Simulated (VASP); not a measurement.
# NbRu (Pm-3m) in VASP: single point with PBEsol

Aim: the single point of NbRu with PBEsol.

All numbers are computed with VASP 6.6.1; they aren't measurements. Logs are shortened: lines on timing, memory, paths and dates and some standing lists are left out, and cuts for length are marked.

### Step 1. The cell of the first run

Symmetry: Pm-3m, No. 221, cubic system. The conventional cell has a = 3.213 Å, b = 3.213 Å, c = 3.213 Å, α = 90.00°, β = 90.00°, γ = 90.00°. Ru (site symmetry m-3m) has 8 Nb at 2.78 Å and 6 Ru at 3.21 Å within 3.7 Å. Nb (site symmetry m-3m) has 8 Ru at 2.78 Å and 6 Nb at 3.21 Å within 3.7 Å.

### Step 2. Single point, PBEsol

File POSCAR:

```
NbRu
1.0
    3.2127540000      0.0000000000      0.0000000000
    0.0000000000      3.2127540000      0.0000000000
    0.0000000000      0.0000000000      3.2127540000
Ru Nb
1 1
Direct
    0.5000000000      0.5000000000      0.5000000000
    0.0000000000      0.0000000000      0.0000000000
```

File INCAR.step1:

```
SYSTEM = NbRu
PREC     = Accurate       ! precision mode
ENCUT    = 520            ! plane-wave cutoff, eV
EDIFF    = 1E-6           ! SCF threshold, eV
ISMEAR   = -1             ! smearing method
SIGMA    = 0.1            ! smearing width, eV
LREAL    = .False.        ! projectors in reciprocal space
LASPH    = .True.         ! aspherical terms in the spheres
NELM     = 60             ! most SCF steps
ALGO     = Normal         ! electronic algorithm
ISIF     = 2              ! what is computed and relaxed
LWAVE    = .False.        ! write WAVECAR
LCHARG   = .True.         ! write CHGCAR
LMAXMIX  = 4              ! l up to which the mixer works
GGA      = PS             ! functional
NBANDS   = 20             ! bands
```

File KPOINTS.step1:

```
regular mesh
0
Gamma
  10 10 10
  0 0 0
```

File INCAR.step2:

```
SYSTEM = NbRu
PREC     = Accurate       ! precision mode
ENCUT    = 520            ! plane-wave cutoff, eV
EDIFF    = 1E-6           ! SCF threshold, eV
ISMEAR   = -5             ! smearing method
SIGMA    = 0.1            ! smearing width, eV
LREAL    = .False.        ! projectors in reciprocal space
LASPH    = .True.         ! aspherical terms in the spheres
NELM     = 60             ! most SCF steps
ALGO     = Normal         ! electronic algorithm
ISIF     = 2              ! what is computed and relaxed
LWAVE    = .False.        ! write WAVECAR
LCHARG   = .False.        ! write CHGCAR
LMAXMIX  = 4              ! l up to which the mixer works
GGA      = PS             ! functional
LORBIT   = 11             ! projections on sites
NEDOS    = 2001           ! points of the DOS
ICHARG   = 11             ! starting density
```

File KPOINTS.step2:

```
regular mesh
0
Gamma
  15 15 15
  0 0 0
```

Potentials or basis: VASP PAW PBE potentials, release 64 (Ru_pv, Nb_sv).

Launch:

```bash
$ cat potpaw_PBE.64/Ru_pv/POTCAR potpaw_PBE.64/Nb_sv/POTCAR > POTCAR
$ cp INCAR.step1 INCAR
$ cp KPOINTS.step1 KPOINTS
$ mpirun -np 1 vasp_std > vasp.out
$ cp INCAR.step2 INCAR
$ cp KPOINTS.step2 KPOINTS
$ mpirun -np 1 vasp_std > vasp.out
```

OUTCAR:

```text
SYSTEM = NbRu
   PREC = Accurate
   ENCUT = 520
   EDIFF = 1E-6
   ISMEAR = -5
   LREAL = .False.
   LASPH = .True.
   NELM = 60
   ISIF = 2
   GGA = PS
   LORBIT = 11
   ICHARG = 11

 ion  position               nearest neighbor table
   1  0.500  0.500  0.500-   2 2.78   2 2.78   2 2.78   2 2.78   2 2.78   2 2.78   2 2.78   2 2.78

   2  0.000  0.000  0.000-   1 2.78   1 2.78   1 2.78   1 2.78   1 2.78   1 2.78   1 2.78   1 2.78

  LATTYP: Found a simple cubic cell.
 ALAT       =     3.2127540000

  Lattice vectors:

 A1 = (   3.2127540000,   0.0000000000,   0.0000000000)
 A2 = (   0.0000000000,   3.2127540000,   0.0000000000)
 A3 = (   0.0000000000,   0.0000000000,   3.2127540000)

Analysis of symmetry for initial positions (statically):
=====================================================================
 Subroutine PRICEL returns:
 Original cell was already a primitive cell.

 Routine SETGRP: Setting up the symmetry group for a
 simple cubic supercell.

 Subroutine GETGRP returns: Found 48 space group operations
 (whereof 48 operations were pure point group operations)
 out of a pool of 48 trial point group operations.

The static configuration has the point symmetry O_h .

Analysis of symmetry for dynamics (positions and initial velocities):
=====================================================================
 Subroutine PRICEL returns:
 Original cell was already a primitive cell.

 Routine SETGRP: Setting up the symmetry group for a
 simple cubic supercell.

 Subroutine GETGRP returns: Found 48 space group operations
 (whereof 48 operations were pure point group operations)
 out of a pool of 48 trial point group operations.

The dynamic configuration has the point symmetry O_h .

 Subroutine INISYM returns: Found 48 space group operations
 (whereof 48 operations are pure point group operations),
 and found     1 'primitive' translations

----------------------------------------------------------------------------------------

                                     Primitive cell

  volume of cell :      33.1614

  direct lattice vectors                    reciprocal lattice vectors
     3.212754000  0.000000000  0.000000000     0.311259437  0.000000000  0.000000000
     0.000000000  3.212754000  0.000000000     0.000000000  0.311259437  0.000000000
     0.000000000  0.000000000  3.212754000     0.000000000  0.000000000  0.311259437

  length of vectors
     3.212754000  3.212754000  3.212754000     0.311259437  0.311259437  0.311259437

  position of ions in fractional coordinates (direct lattice)
     0.500000000  0.500000000  0.500000000
     0.000000000  0.000000000  0.000000000

  ion indices of the primitive-cell ions
   primitive index   ion index
                 1           1
                 2           2

----------------------------------------------------------------------------------------

 KPOINTS: regular mesh

Automatic generation of k-mesh.
 Grid dimensions read from file:
 generate k-points for:   15   15   15

 Generating k-lattice:

  Cartesian coordinates                     Fractional coordinates (reciprocal lattice)
     0.020750629  0.000000000  0.000000000     0.066666667  0.000000000  0.000000000
     0.000000000  0.020750629  0.000000000     0.000000000  0.066666667  0.000000000
     0.000000000  0.000000000  0.020750629     0.000000000  0.000000000  0.066666667

  Length of vectors
     0.020750629  0.020750629  0.020750629

  Shift w.r.t. Gamma in fractional coordinates (k-lattice)
     0.000000000  0.000000000  0.000000000

 TETIRR: Found   1667 inequivalent tetrahedra from    20250

 Subroutine IBZKPT returns following result:
 ===========================================

 Found    120 irreducible k-points:

 Following reciprocal coordinates:
            Coordinates               Weight
  0.000000  0.000000  0.000000      1.000000
  0.066667  0.000000  0.000000      6.000000
  0.133333  0.000000  0.000000      6.000000
  0.200000  0.000000  0.000000      6.000000
  0.266667  0.000000  0.000000      6.000000
  0.333333  0.000000  0.000000      6.000000
[... 16 lines left out ...]
  0.266667  0.200000  0.000000     24.000000
  0.333333  0.200000  0.000000     24.000000
 [... further k-points ...]
   k-points           NKPTS =    120   k-points in BZ     NKDIM =    120   number of bands    NBANDS=     17
   number of dos      NEDOS =   2001   number of ions     NIONS =      2
   total plane-waves  NPLWV =  13824
   dimension x,y,z NGX =    24 NGY =   24 NGZ =   24
   dimension x,y,z NGXF=    48 NGYF=   48 NGZF=   48
   ions per type =               1   1
   NGX,Y,Z   is equivalent  to a cutoff of  12.42, 12.42, 12.42 a.u.
   NGXF,Y,Z  is equivalent  to a cutoff of  24.84, 24.84, 24.84 a.u.
 SYSTEM =  NbRu
   PREC   = accura    normal or accurate (medium, high low for compatibility)
   ISTART =      0    job   : 0-new  1-cont  2-samecut
   ICHARG =     11    charge: 1-file 2-atom 10-const
   ISPIN  =      1    spin polarized calculation?
   LNONCOLLINEAR =      F non collinear calculations
   LSORBIT =      F    spin-orbit coupling
   LASPH  =      T    aspherical Exc in radial PAW
   ENCUT  =  520.0 eV  38.22 Ry    6.18 a.u.   5.97  5.97  5.97*2*pi/ulx,y,z
   NELM   =     60;   NELMIN=  2; NELMDL=  0     # of ELM steps
   EDIFF  = 0.1E-05   stopping-criterion for ELM
   LREAL  =      F    real-space projection
   EDIFFG = 0.1E-04   stopping-criterion for IOM
   NSW    =      0    number of steps for IOM
   IBRION =     -1    ionic relax: 0-MD 1-quasi-New 2-CG
   NFREE  =      0    steps in history (QN), initial steepest desc. (CG)
   ISIF   =      2    stress and relaxation
   ISYM   =      2    0-nonsym 1-usesym 2-fastsym
   POTIM  = 0.5000    time-step for ionic-motion
   TEBEG  =    0.0;   TEEND  =   0.0 temperature during run
   PSTRESS=    0.0 pullay stress
   NELECT =      27.0000    total number of electrons
   NUPDOWN=      -1.0000    fix difference up-down
   EMIN   =  10.00;   EMAX   =-10.00  energy-range for DOS
   EFERMI =   0.00;   METHOD = LEGACY
   ISMEAR =    -5;   SIGMA  =   0.10  broadening in eV -4-tet -1-fermi 0-gaus
   EFERMI_NEDOS =   21; number of points for ismear=-14 and -15
   IALGO  =     38    algorithm
   IMIX   =      4    mixing-type and parameters
     AMIX     =   0.40;   BMIX     =  1.00
     AMIX_MAG =   1.60;   BMIX_MAG =  1.00
  volume/ion in A,a.u.               =      16.58       111.89
  Fermi-wavevector in a.u.,A,eV,Ry     =   1.528687  2.888800 31.795242  2.336884
  Thomas-Fermi vector in A             =   2.636412
   LORBIT       =     11    0 simple, 1 ext, 2 COOP (PROOUT), +10 PAW based schemes
   GGA     = PS    functional components
   LHFCALC =     F    Hartree Fock is set to
   AEXX    =    0.0000 exact exchange contribution
   IVDW    =     0    specifies the selected vdW correction
   LEPSILON=     F    determine dielectric tensor
   LRPA    =     F    only Hartree local field effects (RPA)
 non-spin polarized calculation
 Fermi weights with tetrahedron method with Bloechl corrections
  energy-cutoff  :      520.00
  volume of cell :       33.16
 maximum number of plane-waves:       922
 NGX is ok and might be reduce to    24

 number of electron      27.0000006 magnetization

 Free energy of the ion-electron system (eV)
  ---------------------------------------------------
  ext. energy  EPLUGINS =         0.00000000
  ---------------------------------------------------
  free energy    TOTEN  =       -21.30745696 eV

  energy without entropy =      -21.30745696  energy(sigma->0) =      -21.30745696

 E-fermi :  11.7795     XC(G=0): -13.0811

 val. band max:       11.7739185186   @ k =   0.2667   0.2000   0.0000
 cond. band min:      11.7383512321   @ k =   0.4000   0.2000   0.0000
 fundamental gap:     -0.0355672865
 Fermi energy:        11.7794702398

 k-point     1 :       0.0000    0.0000    0.0000
  band No.  band energies     occupation
      1     -43.7889      2.00000
      2     -31.2041      2.00000
      3     -31.2041      2.00000
      4     -31.2041      2.00000
      5     -19.6778      2.00000
      6     -19.6778      2.00000
[... 9 lines left out ...]
     16      15.0128      0.00000
     17      15.0128      0.00000

 k-point     2 :       0.0667    0.0000    0.0000
  band No.  band energies     occupation
      1     -43.7879      2.00000
      2     -31.2075      2.00000
      3     -31.2035      2.00000
      4     -31.2035      2.00000
      5     -19.6936      2.00000
      6     -19.6775      2.00000
[... 9 lines left out ...]
     16      14.7621      0.00000
     17      14.9359      0.00000

 k-point     3 :       0.1333    0.0000    0.0000
  band No.  band energies     occupation
      1     -43.7851      2.00000
      2     -31.2170      2.00000
      3     -31.2020      2.00000
      4     -31.2020      2.00000
      5     -19.7379      2.00000
      6     -19.6767      2.00000
[... 9 lines left out ...]
     16      14.1716      0.00000
     17      14.1834      0.00000

 k-point     4 :       0.2000    0.0000    0.0000
  band No.  band energies     occupation
      1     -43.7810      2.00000
      2     -31.2310      2.00000
      3     -31.1997      2.00000
      4     -31.1997      2.00000
      5     -19.8026      2.00000
      6     -19.6754      2.00000
[... 9 lines left out ...]
     16      13.4757      0.00000
     17      13.4794      0.00000
[... 343 lines left out ...]
      1     -43.7723      2.00000
      2     -31.2346      2.00000
      3     -31.2242      2.00000
      4     -31.1958      2.00000
      5     -19.8070      2.00000
      6     -19.7752      2.00000
[... 9 lines left out ...]
     16      12.5578      0.00000
     17      12.6491      0.00000

 k-point    23 :       0.2667    0.2000    0.0000
  band No.  band energies     occupation
      1     -43.7671      2.00000
      2     -31.2486      2.00000
      3     -31.2270      2.00000
      4     -31.1935      2.00000
      5     -19.8628      2.00000
      6     -19.7808      2.00000
[... 9 lines left out ...]
     16      12.5352      0.00000
     17      12.7890      0.00000

 k-point    24 :       0.3333    0.2000    0.0000
  band No.  band energies     occupation
      1     -43.7621      2.00000
      2     -31.2645      2.00000
      3     -31.2270      2.00000
      4     -31.1912      2.00000
      5     -19.9252      2.00000
      6     -19.7764      2.00000
[... 9 lines left out ...]
     16      12.7264      0.00000
     17      13.0055      0.00000

 [... further k-points ...]

------------------------ aborting loop because EDIFF is reached ----------------------------------------

  FORCE on cell =-STRESS in cart. coord.  units (eV):
  Direction    XX          YY          ZZ          XY          YZ          ZX
  --------------------------------------------------------------------------------------
  -------------------------------------------------------------------------------------
  Total       -3.3768873     -3.3768873     -3.3768873     -0.0000000     -0.0000000      0.0000000
  in kB     -163.1528729   -163.1528729   -163.1528729     -0.0000000     -0.0000000      0.0000000
  external PRESSURE =    -163.1528729 kB  Pullay stress =       0.0000000 kB

 VOLUME and BASIS-vectors are now :
 -----------------------------------------------------------------------------
  energy-cutoff  :      520.00
  volume of cell :       33.16
      direct lattice vectors                 reciprocal lattice vectors
     3.212754000  0.000000000  0.000000000     0.311259437  0.000000000  0.000000000
     0.000000000  3.212754000  0.000000000     0.000000000  0.311259437  0.000000000
     0.000000000  0.000000000  3.212754000     0.000000000  0.000000000  0.311259437

 POSITION                                       TOTAL-FORCE (eV/Angst)
 -----------------------------------------------------------------------------------
      1.60638      1.60638      1.60638         0.000000      0.000000      0.000000
      0.00000      0.00000      0.00000         0.000000      0.000000      0.000000
 -----------------------------------------------------------------------------------
    total drift:                                0.000000      0.000000     -0.000000

  FREE ENERGIE OF THE ION-ELECTRON SYSTEM (eV)
  ---------------------------------------------------
  free  energy   TOTEN  =       -21.3074569558 eV

  energy  without entropy=      -21.3074569558  energy(sigma->0) =      -21.30745696

 total charge

# of ion       s       p       d       tot
------------------------------------------
    1        0.387   6.231   5.992  12.610
    2        2.215   6.029   2.285  10.530
--------------------------------------------------
tot          2.602  12.260   8.277  23.140
```

Run time: 58 s. Hardware: 1 thread of Intel Xeon 8259CL, shared host; peak memory 0.19 GiB.

What came out:

- Valence electrons inside the program's atomic spheres: Ru 12.61; Nb 10.53

Caveat: the PAW data sets were made with another functional, which shifts forces and pressure a little; tetrahedron occupations give inexact forces and stress in metals.
